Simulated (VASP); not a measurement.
# CuC23 (a cell with a defect) in VASP: a series of runs, part 2 of 2

VASP 6.6.1. Earlier steps stand in the parts before.

## Step 3: Single point, PBEsol+U, collinear spin, ferromagnetic start

INCAR

```
SYSTEM = CuC23
PREC = Accurate
ENCUT = 450
EDIFF = 1E-5
ISMEAR = 0
SIGMA = 0.03
LREAL = Auto
LASPH = .True.
NELM = 120
ALGO = Normal
ISIF = 2
LWAVE = .False.
LCHARG = .False.
ISPIN = 2
MAGMOM = 1 0 0 0 0 0 0 0 0 0 0 0 0 0 0 0 0 0 0 0 0 0 0 0
LORBIT = 11
NUPDOWN = 1
LMAXMIX = 4
LDAU = .True.
LDAUTYPE = 2
LDAUL = 2 -1
LDAUU = 5 0
LDAUJ = 0 0
LDAUPRINT = 1
GGA = PS
KPAR = 4
```

KPOINTS

```
Automatic mesh
0
Gamma
  3 4 4
  0 0 0
```

POSCAR

```
CuC23
1.0
    0.0000000000      5.3503200000      5.3503200000
    3.5668800000      0.0000000000      3.5668800000
    3.5668800000      3.5668800000      0.0000000000
Cu C
1 23
Direct
    0.0000000000      0.0000000000      0.0000000000
    0.0000000000      0.0000000000      0.5000000000
    0.0000000000      0.5000000000      0.0000000000
    0.0000000000      0.5000000000      0.5000000000
    0.3333330000      0.0000000000      0.0000000000
    0.3333330000      0.0000000000      0.5000000000
    0.3333330000      0.5000000000      0.0000000000
    0.3333330000      0.5000000000      0.5000000000
    0.6666670000      0.0000000000      0.0000000000
    0.6666670000      0.0000000000      0.5000000000
    0.6666670000      0.5000000000      0.0000000000
    0.6666670000      0.5000000000      0.5000000000
    0.0833333333      0.1250000000      0.1250000000
    0.0833333333      0.1250000000      0.6250000000
    0.0833333333      0.6250000000      0.1250000000
    0.0833333333      0.6250000000      0.6250000000
    0.4166663333      0.1250000000      0.1250000000
    0.4166663333      0.1250000000      0.6250000000
    0.4166663333      0.6250000000      0.1250000000
    0.4166663333      0.6250000000      0.6250000000
    0.7500003333      0.1250000000      0.1250000000
    0.7500003333      0.1250000000      0.6250000000
    0.7500003333      0.6250000000      0.1250000000
    0.7500003333      0.6250000000      0.6250000000
```

Potentials or basis: VASP PAW PBE potentials, release 64 (Cu, C).

On the command line:

```console
cat potpaw_PBE.64/Cu/POTCAR potpaw_PBE.64/C/POTCAR > POTCAR
mpirun -np 4 vasp_std > vasp.out
```

OUTCAR:

```text
SYSTEM = CuC23
   PREC = Accurate
   ENCUT = 450
   EDIFF = 1E-5
   ISMEAR = 0
   LREAL = Auto
   LASPH = .True.
   NELM = 120
   ISIF = 2
   ISPIN = 2
   LORBIT = 11
   NUPDOWN = 1
   GGA = PS

 ion  position               nearest neighbor table
   1  0.000  0.000  0.000-  21 1.54  13 1.54  15 1.54  14 1.54
   2  0.000  0.000  0.500-  22 1.54  14 1.54  16 1.54  13 1.54
   3  0.000  0.500  0.000-  23 1.54  15 1.54  16 1.54  13 1.54
   4  0.000  0.500  0.500-  24 1.54  16 1.54  14 1.54  15 1.54
   5  0.333  0.000  0.000-  13 1.54  17 1.54  18 1.54  19 1.54
   6  0.333  0.000  0.500-  14 1.54  18 1.54  17 1.54  20 1.54
[... 16 lines left out ...]
  23  0.750  0.625  0.125-   3 1.54  11 1.54   9 1.54  12 1.54
  24  0.750  0.625  0.625-   4 1.54  12 1.54  11 1.54  10 1.54

  LATTYP: Found a face centered orthorhombic cell.
 ALAT       =     5.0443300714
 B/A-ratio  =     1.7320508076
 C/A-ratio  =     2.4494897428

  Lattice vectors:

 A1 = (   0.0000000000,   5.3503200000,   5.3503200000)
 A2 = (  -3.5668800000,   1.7834400000,   5.3503200000)
 A3 = (   3.5668800000,  -0.0000000000,   3.5668800000)

Analysis of symmetry for initial positions (statically):
=====================================================================
 Subroutine PRICEL returns:
 Original cell was already a primitive cell.

 Routine SETGRP: Setting up the symmetry group for a
 face centered orthorhombic supercell.

 Subroutine GETGRP returns: Found  2 space group operations
 (whereof  2 operations were pure point group operations)
 out of a pool of  8 trial point group operations.

The static configuration has the point symmetry C_1h.

Analysis of symmetry for dynamics (positions and initial velocities):
=====================================================================
 Subroutine PRICEL returns:
 Original cell was already a primitive cell.

 Routine SETGRP: Setting up the symmetry group for a
 face centered orthorhombic supercell.

[... 1392 lines left out ...]
     63      18.3549      0.00000
 Fermi energy:        11.0855371119

 spin component 2

 k-point     1 :       0.0000    0.0000    0.0000
  band No.  band energies     occupation
      1     -11.3035      1.00000
      2      -8.3795      1.00000
      3      -8.2062      1.00000
      4      -5.8107      1.00000
      5      -5.7799      1.00000
      6      -5.6390      1.00000
[... 1111 lines left out ...]
     62      18.3872      0.00000
     63      18.4117      0.00000
 [bands above 63 left out]

------------------------ aborting loop because EDIFF is reached ----------------------------------------

  FORCE on cell =-STRESS in cart. coord.  units (eV):
  Direction    XX          YY          ZZ          XY          YZ          ZX
  --------------------------------------------------------------------------------------
  -------------------------------------------------------------------------------------
  Total       26.4016251     26.8902944     26.8902944     -1.3493783      1.1027491     -1.3493784
  in kB      310.7094709    316.4604114    316.4604114    -15.8802581     12.9777836    -15.8802593
  external PRESSURE =     314.5434312 kB  Pullay stress =       0.0000000 kB

 VOLUME and BASIS-vectors are now :
 -----------------------------------------------------------------------------
  energy-cutoff  :      450.00
  volume of cell :      136.14
      direct lattice vectors                 reciprocal lattice vectors
     0.000000000  5.350320000  5.350320000    -0.093452354  0.093452354  0.093452354
     3.566880000  0.000000000  3.566880000     0.140178531 -0.140178531  0.140178531
     3.566880000  3.566880000  0.000000000     0.140178531  0.140178531 -0.140178531

 POSITION                                       TOTAL-FORCE (eV/Angst)
 -----------------------------------------------------------------------------------
      0.00000      0.00000      0.00000        -0.069066      0.143785      0.143785
      1.78344      1.78344      0.00000         0.056208      0.000998     -0.245482
      1.78344      0.00000      1.78344         0.056208     -0.245482      0.000998
      3.56688      1.78344      1.78344         0.214486     -0.018534     -0.018534
      0.00000      1.78344      1.78344         0.056209      0.062076      0.062076
      1.78344      3.56688      1.78344        -0.117486     -0.040974      0.152048
[... 16 lines left out ...]
      2.67516      4.45860      6.24204         0.082676     -0.090336     -0.077267
      4.45860      6.24204      6.24204         0.103576     -0.099063     -0.099063
 -----------------------------------------------------------------------------------
    total drift:                               -0.000324      0.000323      0.000324

  FREE ENERGIE OF THE ION-ELECTRON SYSTEM (eV)
  ---------------------------------------------------
  free  energy   TOTEN  =      -210.3456407765 eV

  energy  without entropy=     -210.3440229747  energy(sigma->0) =     -210.34483188

 total charge

# of ion       s       p       d       tot
------------------------------------------
    1        1.025   1.585   9.667  12.276
    2        0.834   1.719   0.000   2.553
    3        0.834   1.719   0.000   2.553
    4        0.834   1.719   0.000   2.553
    5        0.832   1.730   0.000   2.562
    6        0.829   1.734   0.000   2.563
[... 16 lines left out ...]
   23        0.828   1.741   0.000   2.569
   24        0.828   1.742   0.000   2.569
--------------------------------------------------
tot         20.308  41.617   9.667  71.592

 magnetization (x)

# of ion       s       p       d       tot
------------------------------------------
    1        0.005   0.227   0.160   0.392
    2        0.001   0.007   0.000   0.008
    3        0.001   0.007   0.000   0.008
    4        0.001   0.008   0.000   0.009
    5        0.003   0.013   0.000   0.015
    6        0.002   0.008   0.000   0.010
[... 16 lines left out ...]
   23        0.001   0.005   0.000   0.005
   24        0.000   0.004   0.000   0.005
--------------------------------------------------
tot          0.069   0.663   0.160   0.891
```

OSZICAR:

```text
N       E                     dE             d eps       ncg     rms          rms(c)
DAV:   1     0.764307108536E+03    0.76431E+03   -0.45951E+04  4444   0.157E+03
DAV:   2    -0.104787721276E+03   -0.86909E+03   -0.80701E+03  4956   0.406E+02
DAV:   3    -0.215212332075E+03   -0.11042E+03   -0.10739E+03  5117   0.137E+02
DAV:   4    -0.222109684449E+03   -0.68974E+01   -0.68430E+01  6296   0.352E+01
DAV:   5    -0.222286500883E+03   -0.17682E+00   -0.17659E+00  6088   0.521E+00    0.269E+01
DAV:   6    -0.215667985974E+03    0.66185E+01   -0.79738E+01  6197   0.216E+02    0.163E+01
DAV:   7    -0.210533725934E+03    0.51343E+01   -0.35198E+01  6184   0.157E+02    0.863E+00
DAV:   8    -0.210756175343E+03   -0.22245E+00   -0.10757E+01  6928   0.227E+01    0.569E+00
DAV:   9    -0.210342665299E+03    0.41351E+00   -0.27473E+00  6224   0.490E+01    0.131E+00
DAV:  10    -0.210348685989E+03   -0.60207E-02   -0.14697E-01  6952   0.425E+00    0.632E-01
DAV:  11    -0.210345110772E+03    0.35752E-02   -0.26115E-02  6952   0.442E+00    0.133E-01
DAV:  12    -0.210345616097E+03   -0.50532E-03   -0.51478E-03  6544   0.512E-01    0.773E-02
DAV:  13    -0.210345640456E+03   -0.24360E-04   -0.27354E-04  6896   0.119E-01    0.409E-02
DAV:  14    -0.210345640777E+03   -0.32034E-06   -0.49081E-05  4960   0.145E-01
   1 F= -.21034564E+03 E0= -.21034483E+03  d E =-.161780E-02  mag=     1.0000
```

Run time: 3.5 min. Hardware: 4 MPI ranks of Intel Xeon Platinum 8375C at 2.90GHz (Ice Lake), shared host; peak memory 0.4 GiB.

What came out:

```
Free energy                                           : -210.3456 eV
Largest force                                         : 13.531 eV/Å
Net moment                                            : 1.00 μB per cell
Site moments                                          : Cu +0.39; C +0.01, +0.00, +0.06, +0.07, +0.03, +0.13 μB
Valence electrons inside the program's atomic spheres : Cu 12.28; C 2.55, 2.56, 2.57, 2.65, 2.67
```

Forces in eV/Å, atoms in the order of the input:
```
Cu  -0.069  0.144  0.144
C    0.056  0.001 -0.245
C    0.056 -0.245  0.001
C    0.214 -0.019 -0.019
C    0.056  0.062  0.062
C   -0.117 -0.041  0.152
C   -0.117  0.152 -0.041
C   -0.022 -0.001 -0.001
C   -0.033  0.224  0.224
C   -0.070 -0.019  0.081
C   -0.070  0.081 -0.019
C   -0.034  0.027  0.027
C    7.105  7.532  7.532
C   -7.508 -7.244  7.553
C   -7.508  7.553 -7.244
C   -0.085  0.068  0.068
C   -0.032  0.019  0.019
C    0.166 -0.097 -0.069
C    0.166 -0.069 -0.097
C   -0.113  0.009  0.009
C    7.692 -7.872 -7.872
C    0.083 -0.077 -0.090
C    0.083 -0.090 -0.077
C    0.104 -0.099 -0.099
```

Eigenvalues of the final occupation matrices:
| site | spin | trace | eigenvalues |
| --- | --- | --- | --- |
| site 1 d | 1 | 4.94 | 0.98 0.98 0.98 0.98 1.01 |
| site 1 d | 2 | 4.78 | 0.93 0.94 0.95 0.98 0.98 |

Caveat: the k mesh is coarse (spacing up to 0.38 Å⁻¹), so the values aren't converged; the cutoff is under 1.25 times the usual one of these potentials, so pressure, stress and relaxed cells hold a basis-set (Pulay) error; the pressure on the cell as given is tens of GPa; the PAW data sets were made with another functional, which shifts forces and pressure a little; the total moment is fixed, so each spin has its own Fermi level; the U is typed as a test and isn't derived for this compound.

## Step 4: Relaxation of the atoms, PBEsol+U, collinear spin, ferromagnetic start

INCAR

```
SYSTEM = CuC23
ALGO = Normal
EDIFF = 1E-5
EDIFFG = -0.03
ENCUT = 450
GGA = PS
IBRION = 2
ISIF = 2
ISMEAR = 0
ISPIN = 2
KPAR = 4
LASPH = .True.
LCHARG = .False.
LDAU = .True.
LDAUJ = 0 0
LDAUL = 2 -1
LDAUPRINT = 1
LDAUTYPE = 2
LDAUU = 5 0
LMAXMIX = 4
LORBIT = 11
LREAL = Auto
LWAVE = .False.
MAGMOM = 3 0 0 0 0 0 0 0 0 0 0 0 0 0 0 0 0 0 0 0 0 0 0 0
NELM = 120
NSW = 40
PREC = Accurate
SIGMA = 0.03
```

KPOINTS

```
k-points
0
Gamma
  3 4 4
  0 0 0
```

POSCAR is that of step 3.

On the command line:

```console
cat potpaw_PBE.64/Cu/POTCAR potpaw_PBE.64/C/POTCAR > POTCAR
mpirun -np 4 vasp_std > vasp.out
```

Wall time 33 min (4 MPI ranks of Intel Xeon Platinum 8375C at 2.90GHz (Ice Lake), shared host); peak memory 0.41 GiB.

The run converged. Its results:

* Free energy: -215.5976 eV
* Energy gained by relaxing: 217.3 meV/atom
* Ionic steps: 19
* Largest force after relaxing: 0.025 eV/Å
* Band gap on the k mesh: none (metal or under the smearing width)
* Net moment: 0.00 μB per cell
* Valence electrons inside the program's atomic spheres: Cu 11.06; C 2.60, 2.57, 2.63, 2.59, 2.58, 2.62, 2.61, 2.56, 2.69, 2.55

Forces in eV/Å, atoms in the order of the input:
```
Cu  -0.024  0.005  0.005
C    0.002 -0.010 -0.008
C    0.002 -0.008 -0.010
C    0.014 -0.008 -0.008
C    0.010  0.002  0.002
C   -0.003 -0.007  0.001
C   -0.003  0.001 -0.007
C    0.016  0.003  0.003
C   -0.020  0.011  0.011
C    0.000 -0.004  0.000
C    0.000  0.000 -0.004
C    0.010  0.008  0.008
C   -0.020 -0.004 -0.004
C   -0.010 -0.001  0.009
C   -0.010  0.009 -0.001
C    0.007  0.000  0.000
C    0.009 -0.012 -0.012
C    0.013 -0.011  0.000
C    0.013  0.000 -0.011
C    0.006  0.005  0.005
C   -0.005  0.004  0.004
C   -0.008 -0.004  0.008
C   -0.008  0.008 -0.004
C    0.010  0.013  0.013
```

The path:
| step | energy change (eV) | largest force (eV/Å) | pressure (GPa) |
| --- | --- | --- | --- |
| 1 | 0.0000 | 13.5626 | 31.20 |
| 2 | 4.7442 | 10.3816 | 31.11 |
| 3 | -4.8830 | 2.8883 | 21.51 |
| 4 | -4.8965 | 2.7481 | 21.58 |
| 5 | -4.8978 | 2.6846 | 21.58 |
| 6 | -5.0137 | 3.5190 | 21.96 |
| 7 | -5.1469 | 1.1708 | 21.81 |
| 8 | -5.1980 | 0.4939 | 21.10 |
| 9 | -5.2012 | 0.3300 | 21.22 |
| 10 | -5.2069 | 0.4440 | 21.23 |
| 11 | -5.2099 | 0.1561 | 21.34 |
| 12 | -5.2125 | 0.1021 | 21.17 |
| 13 | -5.2125 | 0.1064 | 21.27 |
| 14 | -5.2138 | 0.0865 | 21.21 |
| 15 | -5.2139 | 0.1121 | 21.16 |
| 16 | -5.2148 | 0.0480 | 21.19 |
| 17 | -5.2148 | 0.0478 | 21.17 |
| 18 | -5.2150 | 0.0376 | 21.33 |
| 19 | -5.2151 | 0.0251 | 21.27 |

Final structure:
```yaml
crystal:
  lattice:
    - [0.00000, 5.35032, 5.35032]
    - [3.56688, 0.00000, 3.56688]
    - [3.56688, 3.56688, 0.00000]
  atoms:
    - { symbol: Cu, position: [0.99373, 0.00113, 0.00113] }
    - { symbol: C, position: [0.99933, 0.99930, 0.50053] }
    - { symbol: C, position: [0.99933, 0.50053, 0.99930] }
    - { symbol: C, position: [0.00009, 0.50051, 0.50051] }
    - { symbol: C, position: [0.33110, 0.00331, 0.00331] }
    - { symbol: C, position: [0.33990, 0.99897, 0.48994] }
    - { symbol: C, position: [0.33990, 0.48994, 0.99897] }
    - { symbol: C, position: [0.33211, 0.50066, 0.50066] }
    - { symbol: C, position: [0.66849, 0.99862, 0.99862] }
    - { symbol: C, position: [0.65851, 0.00390, 0.50682] }
    - { symbol: C, position: [0.65851, 0.50682, 0.00390] }
    - { symbol: C, position: [0.66746, 0.49959, 0.49959] }
    - { symbol: C, position: [0.09621, 0.14044, 0.14044] }
    - { symbol: C, position: [0.10178, 0.13694, 0.57184] }
    - { symbol: C, position: [0.10178, 0.57184, 0.13694] }
    - { symbol: C, position: [0.08427, 0.62455, 0.62455] }
    - { symbol: C, position: [0.42996, 0.11584, 0.11584] }
    - { symbol: C, position: [0.41142, 0.12576, 0.63234] }
    - { symbol: C, position: [0.41142, 0.63234, 0.12576] }
    - { symbol: C, position: [0.41808, 0.62325, 0.62325] }
    - { symbol: C, position: [0.70877, 0.14853, 0.14853] }
    - { symbol: C, position: [0.75021, 0.12572, 0.62514] }
    - { symbol: C, position: [0.75021, 0.62514, 0.12572] }
    - { symbol: C, position: [0.74744, 0.62636, 0.62636] }
```

Levels at points of the mesh, in eV from the Fermi level:
Spin up:
```csv
k point,band 48,band 49,band 50,band 51,band 52,band 53,band 54,band 55
"(0.00, 0.00, 0.00)",-2.95,-2.38,-2.29,-0.03,1.45,1.58,3.19,3.35
"(0.00, 0.50, 0.00)",-3.61,-3.27,-3.20,-1.98,-0.03,0.85,3.34,3.76
"(0.00, 0.50, 0.50)",-4.20,-3.27,-3.23,-2.02,0.22,0.80,2.82,3.54
```
Spin down:
| k point | band 48 | band 49 | band 50 | band 51 | band 52 | band 53 | band 54 | band 55 |
| --- | --- | --- | --- | --- | --- | --- | --- | --- |
| (0.00, 0.00, 0.00) | -2.95 | -2.38 | -2.29 | -0.03 | 1.45 | 1.58 | 3.19 | 3.35 |
| (0.00, 0.50, 0.00) | -3.61 | -3.27 | -3.20 | -1.98 | -0.03 | 0.85 | 3.34 | 3.76 |
| (0.00, 0.50, 0.50) | -4.20 | -3.27 | -3.23 | -2.02 | 0.22 | 0.80 | 2.82 | 3.54 |

Eigenvalues of the final occupation matrices:
```csv
site,spin,trace,eigenvalues
site 1 d,1,4.75,0.92 0.92 0.97 0.97 0.97
site 1 d,2,4.75,0.92 0.92 0.97 0.97 0.97
```

Caveat: the k mesh is coarse (spacing up to 0.38 Å⁻¹), so the values aren't converged; the cutoff is under 1.25 times the usual one of these potentials, so pressure, stress and relaxed cells hold a basis-set (Pulay) error; the electronic state changed during the relaxation; the PAW data sets were made with another functional, which shifts forces and pressure a little; the U is typed as a test and isn't derived for this compound. The state reached can hang on the start; a lower one may exist.

## Step 5: The runs side by side

| task | fixed moment (μB) | cell | moment (μB) | largest force (eV/Å) |
| --- | --- | --- | --- | --- |
| single point | 3 | as given | 3.00 | 13.29 |
| single point | 1 | as given | 1.00 | 13.53 |
| relaxation of the atoms | - | atoms relaxed | 0.00 | 0.03 |

Alike in all rows: level PBEsol+U; potentials or basis VASP PAW PBE potentials, release 64 (Cu, C); spin collinear, ferromagnetic start; Cu d U = 5 eV; k mesh 3 × 4 × 4; cutoff (eV) 450; smearing gaussian 0.03 eV; the mesh is coarse, so values aren't converged.

Caveats: all runs use coarse meshes; the cutoff is under 1.25 times the usual one of these potentials, so pressure, stress and relaxed cells hold a basis-set (Pulay) error; the PAW data sets were made with another functional, which shifts forces and pressure a little; the U is typed as a test and isn't derived for this compound; the pressure on the cell as given is tens of GPa (some runs); the total moment is fixed, so each spin has its own Fermi level (some runs); the electronic state changed during the relaxation (some runs).

Total energies depend on the potentials used, so only differences within one code and one set of settings carry meaning.
